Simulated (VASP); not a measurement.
# Si15BC16 (a cell with a defect) in VASP: notebook

Si15BC16 (a cell with a defect) is run at these levels: PBE; tasks: single point.

Program: VASP 6.6.1. These are calculated values, not measurements. Logs are shortened: lines on timing, memory, paths and dates and some standing lists are left out, and cuts for length are marked.

### 1 The cell of the first run

The cell holds a defect, 32 atoms: a = 6.188 Å, b = 6.188 Å, c = 10.129 Å, α = 90.00°, β = 90.00°, γ = 120.00°.

### 2 Single point, PBE

Contents of INCAR:

```
SYSTEM = Si15BC16
PREC = Accurate
ENCUT = 520
EDIFF = 1E-6
ISMEAR = -1
SIGMA = 0.01
LREAL = Auto
LASPH = .TRUE.
NELM = 120
ALGO = Normal
ISIF = 2
LWAVE = .FALSE.
LCHARG = .FALSE.
GGA = PE
NBANDS = 86
NELECT = 128.0
GGA_COMPAT = .FALSE.
```

Contents of KPOINTS:

```
Automatic mesh
0
Gamma
  1 1 1
  0.25 0.25 0.25
```

Contents of POSCAR:

```
Si15BC16
1.0
    6.1879230296      0.0000000560      0.0000000000
   -3.0939615633      5.3588985123      0.0000000000
    0.0000000000      0.0000000000     10.1287833600
Si B C
15 1 16
Direct
    0.3348771772      0.1669355115      0.9376786375
    0.0031163683      0.0025655607      0.6823664104
    0.0022438879      0.0066351717      0.1923229271
    0.3346485685      0.6656219792      0.9375057404
    0.1656062968      0.8350563488      0.4388458028
    0.0027039197      0.4980099578      0.6822826278
    0.0019325746      0.4993154607      0.1921367827
    0.8360772031      0.1669427299      0.9375395341
    0.6664704464      0.3359607672      0.4388609871
    0.5014839119     -0.0006784651      0.6868638597
    0.4998737197      0.0014366289      0.1888269326
    0.8351549016      0.6666696678      0.9372623716
    0.6676611726      0.8339449816      0.4392659114
    0.4980128448      0.4974441966      0.6823157083
    0.4949487610      0.4993497365      0.1922916860
    0.1653364963      0.3360623186      0.4367226344
    0.3354719684      0.1653859358      0.7503435871
    0.1656561881      0.3362912702      0.2623587819
    0.0117153195      0.0211511470      0.4962184350
    0.0015999575      0.0015799183      0.0025465520
    0.3352311025      0.6646219595      0.7502270918
    0.1660105471      0.8360684617      0.2504413571
    0.0093712276      0.4920383463      0.4958952025
    0.0014761105      0.5003710359      0.0024079283
    0.8362928122      0.1656527584      0.7502576948
    0.6651359000      0.3353391233      0.2504458473
    0.5008410471      0.0007327208      0.5009810171
    0.5012534229      0.0006474338      0.0009157748
    0.8355021004      0.6652739813      0.7473440245
    0.6656310498      0.8360408598      0.2507647900
    0.4802258812      0.4899037027      0.4961025083
    0.5001809188      0.5003136738      0.0024841718
```

Potentials or basis: VASP PAW PBE potentials, release 64 (Si, B, C).

The run is started by

```sh
cat potpaw_PBE.64/Si/POTCAR potpaw_PBE.64/B/POTCAR potpaw_PBE.64/C/POTCAR > POTCAR
mpirun -np 1 vasp_std > vasp.out
```

OUTCAR:

```text
SYSTEM = Si15BC16
   PREC = Accurate
   ENCUT = 520
   EDIFF = 1E-6
   ISMEAR = -1
   LREAL = Auto
   LASPH = .TRUE.
   NELM = 120
   ISIF = 2
   GGA = PE
   NELECT = 128.0

 ion  position               nearest neighbor table
   1  0.335  0.167  0.938-  28 1.89  17 1.90  20 1.90  32 1.90   4 3.09   8 3.09  12 3.09  12 3.09
                            11 3.10   8 3.10   4 3.10  10 3.11  15 3.13  14 3.13   3 3.14   2 3.14
   2  0.003  0.003  0.682-  19 1.89  25 1.90  17 1.91  29 1.92   5 3.04  13 3.05  14 3.06   6 3.07
                            10 3.09  10 3.09   6 3.12  14 3.13   8 3.14   1 3.14  12 3.15
   3  0.002  0.007  0.192-  22 1.89  30 1.90  18 1.90  20 1.92  15 3.05   7 3.05   5 3.08  13 3.08
                            11 3.09  11 3.10   8 3.12   1 3.14   7 3.14  15 3.14
   4  0.335  0.666  0.938-  32 1.89  21 1.90  24 1.90  28 1.91   8 3.09   1 3.09  12 3.09  12 3.09
                             1 3.10   8 3.10  10 3.11  11 3.12  15 3.12   7 3.14  14 3.14   6 3.14
   5  0.166  0.835  0.439-  27 1.90  22 1.91  19 1.91  23 1.93   2 3.04   6 3.06   3 3.08  13 3.08
                             7 3.08   9 3.09  10 3.09   9 3.10  11 3.10  13 3.11
   6  0.003  0.498  0.682-  23 1.89  25 1.91  29 1.91  21 1.91   9 3.05   5 3.06  14 3.07   2 3.07
                            10 3.09  10 3.09   2 3.12  14 3.12   8 3.14   4 3.14
   7  0.002  0.499  0.192-  18 1.89  22 1.90  26 1.90  24 1.92   3 3.05  15 3.05   9 3.08   5 3.08
                            11 3.09  11 3.09   8 3.13   4 3.14  15 3.14   3 3.14  12 3.14
   8  0.836  0.167  0.938-  20 1.89  25 1.90  24 1.90  28 1.91   4 3.09   1 3.09  12 3.09  12 3.10
                             1 3.10   4 3.10  10 3.11   3 3.12  11 3.12   7 3.13   6 3.14   2 3.14
   9  0.666  0.336  0.439-  27 1.90  26 1.91  31 1.92  23 1.93  14 3.03   6 3.05  15 3.08  13 3.08
                             7 3.08   5 3.09  10 3.09   5 3.10  11 3.10  13 3.11
  10  0.501  0.999  0.687-  27 1.88  17 1.89  21 1.90  25 1.91  13 3.07   5 3.09   9 3.09  14 3.09
                             6 3.09   2 3.09   2 3.09   6 3.09  14 3.10   4 3.11   8 3.11   1 3.11
  11  0.500  0.001  0.189-  30 1.88  22 1.89  26 1.90  28 1.90  15 3.09   3 3.09   7 3.09   7 3.09
                             3 3.10  15 3.10   1 3.10   5 3.10   9 3.10  13 3.11   4 3.12   8 3.12
  12  0.835  0.667  0.937-  24 1.90  20 1.91  32 1.91  29 1.92   8 3.09   4 3.09   1 3.09   1 3.09
                             4 3.09   8 3.10   7 3.14   2 3.15
  13  0.668  0.834  0.439-  27 1.89  30 1.91  31 1.93  19 1.93   2 3.05  14 3.05  10 3.07   3 3.08
                             9 3.08   5 3.08  15 3.08  11 3.11   5 3.11   9 3.11
  14  0.498  0.497  0.682-  31 1.89  21 1.90  17 1.91  29 1.92   9 3.03  13 3.05   2 3.06   6 3.07
                            10 3.09  10 3.10   6 3.12   2 3.13   1 3.13   4 3.14
  15  0.495  0.499  0.192-  26 1.89  30 1.90  18 1.90  32 1.92   3 3.05   7 3.05   9 3.08  13 3.08
                            11 3.09  11 3.10   4 3.12   1 3.13   7 3.14   3 3.14
  16  0.165  0.336  0.437-  18 1.77  23 1.78  31 1.79  19 1.79
  17  0.335  0.165  0.750-  10 1.89   1 1.90  14 1.91   2 1.91
  18  0.166  0.336  0.262-  16 1.77   7 1.89  15 1.90   3 1.90
  19  0.012  0.021  0.496-  16 1.79   2 1.89   5 1.91  13 1.93
  20  0.002  0.002  0.003-   8 1.89   1 1.90  12 1.91   3 1.92
  21  0.335  0.665  0.750-   4 1.90  14 1.90  10 1.90   6 1.91
[... 9 lines left out ...]
  31  0.480  0.490  0.496-  16 1.79  14 1.89   9 1.92  13 1.93
  32  0.500  0.500  0.002-   4 1.89   1 1.90  12 1.91  15 1.92

  LATTYP: Found a hexagonal cell.
 ALAT       =     6.1879230296
 C/A-ratio  =     1.6368631787

  Lattice vectors:

 A1 = (   6.1879230296,   0.0000000560,   0.0000000000)
 A2 = (  -3.0939615633,   5.3588985123,   0.0000000000)
 A3 = (   0.0000000000,   0.0000000000,  10.1287833600)

Analysis of symmetry for initial positions (statically):
=====================================================================
 Subroutine PRICEL returns:
 Original cell was already a primitive cell.

 Routine SETGRP: Setting up the symmetry group for a
 hexagonal supercell.

 Subroutine GETGRP returns: Found  1 space group operations
 (whereof  1 operations were pure point group operations)
 out of a pool of 24 trial point group operations.

The static configuration has the point symmetry C_1 .

Analysis of symmetry for dynamics (positions and initial velocities):
=====================================================================
 Subroutine PRICEL returns:
 Original cell was already a primitive cell.

 Routine SETGRP: Setting up the symmetry group for a
 hexagonal supercell.

 Subroutine GETGRP returns: Found  1 space group operations
 (whereof  1 operations were pure point group operations)
 out of a pool of 24 trial point group operations.

The dynamic configuration has the point symmetry C_1 .

 Subroutine INISYM returns: Found  1 space group operations
 (whereof  1 operations are pure point group operations),
 and found     1 'primitive' translations

[... 95 lines left out ...]
    -0.000000002  0.186605511  0.000000000    -0.000000000  1.000000000  0.000000000
     0.000000000  0.000000000  0.098728541     0.000000000  0.000000000  1.000000000

  Length of vectors
     0.186605511  0.186605511  0.098728541

  Shift w.r.t. Gamma in fractional coordinates (k-lattice)
     0.250000000  0.250000000  0.250000000

 Subroutine IBZKPT returns following result:
 ===========================================

 Found      6 irreducible k-points:

 Following reciprocal coordinates:
            Coordinates               Weight
  0.250000  0.250000  0.250000      2.000000
 -0.250000  0.500000  0.250000      2.000000
  0.500000  0.250000  0.250000      2.000000
 -0.250000 -0.250000  0.250000      2.000000
  0.250000  0.500000  0.250000      2.000000
  0.500000 -0.250000  0.250000      2.000000
   k-points           NKPTS =      6   k-points in BZ     NKDIM =      6   number of bands    NBANDS=     86
   number of dos      NEDOS =    301   number of ions     NIONS =     32
   total plane-waves  NPLWV = 184320
   dimension x,y,z NGX =    48 NGY =   48 NGZ =   80
   dimension x,y,z NGXF=    96 NGYF=   96 NGZF=  160
   ions per type =              15   1  16
   NGX,Y,Z   is equivalent  to a cutoff of  12.90, 12.90, 13.13 a.u.
   NGXF,Y,Z  is equivalent  to a cutoff of  25.79, 25.79, 26.26 a.u.
 SYSTEM =  Si15BC16
   PREC   = accura    normal or accurate (medium, high low for compatibility)
   ISTART =      0    job   : 0-new  1-cont  2-samecut
   ICHARG =      2    charge: 1-file 2-atom 10-const
   ISPIN  =      1    spin polarized calculation?
   LNONCOLLINEAR =      F non collinear calculations
   LSORBIT =      F    spin-orbit coupling
   LASPH  =      T    aspherical Exc in radial PAW
   ENCUT  =  520.0 eV  38.22 Ry    6.18 a.u.  11.51 11.51 18.83*2*pi/ulx,y,z
   NELM   =    120;   NELMIN=  2; NELMDL= -5     # of ELM steps
   EDIFF  = 0.1E-05   stopping-criterion for ELM
   LREAL  =      T    real-space projection
   EDIFFG = 0.1E-04   stopping-criterion for IOM
   NSW    =      0    number of steps for IOM
   IBRION =     -1    ionic relax: 0-MD 1-quasi-New 2-CG
   NFREE  =      0    steps in history (QN), initial steepest desc. (CG)
   ISIF   =      2    stress and relaxation
   ISYM   =      2    0-nonsym 1-usesym 2-fastsym
   POTIM  = 0.5000    time-step for ionic-motion
   TEBEG  =    0.0;   TEEND  =   0.0 temperature during run
   PSTRESS=    0.0 pullay stress
   NELECT =     128.0000    total number of electrons
   NUPDOWN=      -1.0000    fix difference up-down
   EMIN   =  10.00;   EMAX   =-10.00  energy-range for DOS
   EFERMI =   0.00;   METHOD = LEGACY
   ISMEAR =    -1;   SIGMA  =   0.01  broadening in eV -4-tet -1-fermi 0-gaus
   EFERMI_NEDOS =   21; number of points for ismear=-14 and -15
   IALGO  =     38    algorithm
   IMIX   =      4    mixing-type and parameters
     AMIX     =   0.40;   BMIX     =  1.00
     AMIX_MAG =   1.60;   BMIX_MAG =  1.00
  volume/ion in A,a.u.               =      10.50        70.83
  Fermi-wavevector in a.u.,A,eV,Ry     =   1.186913  2.242940 19.167379  1.408763
  Thomas-Fermi vector in A             =   2.323076
   LORBIT       =      0    0 simple, 1 ext, 2 COOP (PROOUT), +10 PAW based schemes
   GGA     = PE    functional components
   LHFCALC =     F    Hartree Fock is set to
   AEXX    =    0.0000 exact exchange contribution
   IVDW    =     0    specifies the selected vdW correction
   LEPSILON=     F    determine dielectric tensor
   LRPA    =     F    only Hartree local field effects (RPA)
 non-spin polarized calculation
  energy-cutoff  :      520.00
  volume of cell :      335.88
 maximum number of plane-waves:      9024
 NGX is ok and might be reduce to    48
   NGX = 23   NGY = 23   NGZ = 37

 number of electron     128.0000003 magnetization

 Free energy of the ion-electron system (eV)
  ---------------------------------------------------
  ext. energy  EPLUGINS =         0.00000000
  ---------------------------------------------------
  free energy    TOTEN  =      -238.20548088 eV

  energy without entropy =     -238.20548088  energy(sigma->0) =     -238.20548088

 E-fermi :   7.5016     XC(G=0): -11.2873

 val. band max:        7.1918038311   @ k =   0.2500   0.5000   0.2500
 cond. band min:      11.0986679343   @ k =   0.5000  -0.2500   0.2500
 fundamental gap:      3.9068641032
 Fermi energy:         7.5015569319

 k-point     1 :       0.2500    0.2500    0.2500
  band No.  band energies     occupation
      1      -6.8137      2.00000
      2      -6.1766      2.00000
      3      -5.8386      2.00000
      4      -5.7673      2.00000
      5      -5.2442      2.00000
      6      -5.1386      2.00000
[... 463 lines left out ...]
     75      13.2210      0.00000
     76      13.2999      0.00000
 [bands above 76 left out]

------------------------ aborting loop because EDIFF is reached ----------------------------------------

  FORCE on cell =-STRESS in cart. coord.  units (eV):
  Direction    XX          YY          ZZ          XY          YZ          ZX
  --------------------------------------------------------------------------------------
  -------------------------------------------------------------------------------------
  Total       -3.6964318     -4.9575757      7.4016412     -1.0342905     -0.0479568      0.0371417
  in kB      -17.6325679    -23.6484248     35.3070060     -4.9337300     -0.2287617      0.1771720
  external PRESSURE =      -1.9913289 kB  Pullay stress =       0.0000000 kB

 VOLUME and BASIS-vectors are now :
 -----------------------------------------------------------------------------
  energy-cutoff  :      520.00
  volume of cell :      335.88
      direct lattice vectors                 reciprocal lattice vectors
     6.187923030  0.000000056  0.000000000     0.161605112  0.093302757  0.000000000
    -3.093961563  5.358898512  0.000000000    -0.000000002  0.186605511  0.000000000
     0.000000000  0.000000000 10.128783360     0.000000000  0.000000000  0.098728541

 POSITION                                       TOTAL-FORCE (eV/Angst)
 -----------------------------------------------------------------------------------
      1.55570      0.89459      9.49754        -0.106530      0.056086     -0.010342
      0.01135      0.01375      6.91154         0.089305     -0.034920     -0.000806
     -0.00664      0.03556      1.94800        -0.087764      0.051164      0.002878
      0.01137      3.56700      9.49579        -0.099510      0.064865      0.003580
     -1.55887      4.47498      4.44497         0.103447     -0.077546     -0.003537
     -1.52409      2.66878      6.91069         0.089625     -0.033473     -0.017660
[... 24 lines left out ...]
      1.45586      2.62534      5.02491        -0.071772      0.183849      0.008299
      1.54713      2.68113      0.02516         0.088768     -0.053333     -0.005713
 -----------------------------------------------------------------------------------
    total drift:                               -0.015611     -0.008330     -0.016484

  FREE ENERGIE OF THE ION-ELECTRON SYSTEM (eV)
  ---------------------------------------------------
  free  energy   TOTEN  =      -238.2054808787 eV

  energy  without entropy=     -238.2054808787  energy(sigma->0) =     -238.20548088
```

Run time: 11 min. Hardware: 1 thread of Intel Xeon 8259CL, shared host; peak memory 0.47 GiB.

Results:

| Quantity | Value |
| --- | --- |
| Free energy | -238.2055 eV |
| Largest force | 0.220 eV/Å |

Forces in eV/Å, atoms in the order of the input:
```
Si  -0.107  0.056 -0.010
Si   0.089 -0.035 -0.001
Si  -0.088  0.051  0.003
Si  -0.100  0.065  0.004
Si   0.103 -0.078 -0.004
Si   0.090 -0.033 -0.018
Si  -0.094  0.062  0.008
Si  -0.102  0.064  0.003
Si   0.105 -0.055 -0.009
Si   0.094 -0.043 -0.010
Si  -0.103  0.067  0.002
Si  -0.103  0.046  0.004
Si   0.080 -0.050 -0.009
Si   0.087 -0.019 -0.004
Si  -0.082  0.067 -0.002
B    0.139 -0.070  0.014
C   -0.154  0.088  0.025
C    0.129 -0.112 -0.007
C   -0.218 -0.026 -0.013
C    0.078 -0.051 -0.016
C   -0.146  0.090 -0.007
C    0.155 -0.087  0.012
C    0.016 -0.008  0.030
C    0.077 -0.064 -0.009
C   -0.153  0.078 -0.006
C    0.178 -0.091  0.010
C   -0.071  0.032  0.008
C    0.074 -0.065  0.008
C   -0.155  0.088 -0.004
C    0.162 -0.098 -0.003
C   -0.072  0.184  0.008
C    0.089 -0.053 -0.006
```

Levels at points of the mesh, in eV from the Fermi level:
```csv
k point,band 62,band 63,band 64,band 65,band 66,band 67
"(0.25, 0.25, 0.25)",-0.84,-0.63,-0.31,3.63,3.94,4.09
```

Caveat: the k points lie up to 0.59 Å⁻¹ apart; the cell carries a net charge on a neutralising background, which shifts energy and pressure; the cell is charged against a uniform background, so pressure and absolute levels hang on convention.

### 3 Single point, PBE

INCAR, as its differences from that of step 2:

```diff
@@ -15,3 +15,2 @@
 NBANDS = 86
-NELECT = 128.0
 GGA_COMPAT = .FALSE.
```

KPOINTS is that of step 2.

Contents of POSCAR:

```
Si15BC16
1.0
    6.1879230296      0.0000000560      0.0000000000
   -3.0939615633      5.3588985123      0.0000000000
    0.0000000000      0.0000000000     10.1287833600
Si B C
15 1 16
Direct
    0.3353787057      0.1659302383      0.9381192446
    0.0060948592      0.0019698295      0.6834128722
    0.0004754233      0.0083750803      0.1921882359
    0.3354531205      0.6648552119      0.9379756988
    0.1654702740      0.8359461312      0.4389544991
    0.0054663611      0.4969829987      0.6833883755
    0.0007217040      0.5021803349      0.1924438498
    0.8365756078      0.1658492586      0.9379659277
    0.6650964646      0.3354154948      0.4388134832
    0.5034245058     -0.0018581754      0.6873457682
    0.4991749585      0.0042278626      0.1887514519
    0.8357339171      0.6657171931      0.9378868558
    0.6660196149      0.8346008392      0.4386658022
    0.5003362675      0.4959994031      0.6832450489
    0.4947791244      0.5025368926      0.1925398666
    0.1661689433      0.3345871042      0.4395647018
    0.3373579281      0.1643890631      0.7497944589
    0.1641346128      0.3386760831      0.2615600182
    0.0110336815      0.0244411319      0.4953285774
    0.0022308381      0.0005074487      0.0020505940
    0.3370995739      0.6636126955      0.7494927402
    0.1651777707      0.8388513855      0.2500882063
    0.0076662087      0.4938359210      0.4949605292
    0.0019382909      0.4991798099      0.0018254620
    0.8382269809      0.1645618547      0.7493524861
    0.6641501340      0.3383771242      0.2500025508
    0.4992604717      0.0022047899      0.5008261928
    0.5018833744     -0.0001397974      0.0003547424
    0.8373020370      0.6642113134      0.7463128654
    0.6647219490      0.8388016618      0.2502765006
    0.4767111926      0.4904841365      0.4954911386
    0.5004825563      0.4992435151      0.0020317028
```

Potentials or basis: VASP PAW PBE potentials, release 64 (Si, B, C).

The run is started by

```sh
cat potpaw_PBE.64/Si/POTCAR potpaw_PBE.64/B/POTCAR potpaw_PBE.64/C/POTCAR > POTCAR
mpirun -np 1 vasp_std > vasp.out
```

It took 10 min on 1 thread of Intel Xeon 8259CL, shared host; peak memory 0.47 GiB.

It converged, with:

```
Free energy            : -245.3900 eV
Pressure               : -5.4 GPa
Largest force          : 0.245 eV/Å
Band gap on the k mesh : zero (an odd number of electrons rules out a gap without spin polarisation)
```

Forces on the atoms (eV/Å):
```
Si  -0.091  0.077  0.003
Si  -0.004 -0.070 -0.013
Si  -0.004  0.005  0.050
Si  -0.108  0.066  0.011
Si   0.090 -0.030 -0.045
Si   0.020 -0.077 -0.023
Si  -0.078  0.059 -0.003
Si  -0.092  0.066 -0.015
Si   0.079  0.012  0.000
Si   0.070 -0.022 -0.016
Si  -0.105  0.029 -0.010
Si  -0.105  0.033  0.001
Si   0.043  0.038  0.040
Si  -0.001 -0.008  0.040
Si  -0.086  0.030 -0.036
B    0.061 -0.016  0.050
C   -0.151  0.102  0.011
C    0.189 -0.116 -0.018
C   -0.159 -0.066 -0.008
C    0.032 -0.009 -0.034
C   -0.125  0.091 -0.013
C    0.138 -0.107  0.004
C    0.094 -0.072  0.035
C    0.065 -0.013  0.012
C   -0.170  0.104  0.011
C    0.200 -0.138  0.035
C    0.016 -0.026 -0.002
C    0.050 -0.042  0.004
C   -0.141  0.121 -0.004
C    0.172 -0.142  0.000
C    0.024  0.139 -0.061
C    0.076 -0.021 -0.007
```

Stress tensor (GPa, compression positive):
```
-6.09 -0.71  0.41
-0.71 -7.00 -0.22
 0.41 -0.22 -3.11
```

Levels at points of the mesh, in eV from the Fermi level:
| k point | band 62 | band 63 | band 64 | band 65 | band 66 | band 67 |
| --- | --- | --- | --- | --- | --- | --- |
| (0.25, 0.25, 0.25) | -0.54 | -0.35 | 0.05 | 4.04 | 4.32 | 4.47 |

Caveat: the k points lie up to 0.59 Å⁻¹ apart, too coarse for converged energies and pressures of a metal; an odd number of electrons without spin polarisation forces a metal; a magnetic or distorted state may lie lower.

(Part 1 of 2 ends here.)

The gap in the log of VASP goes by the Fermi energy; the results here count the filled bands.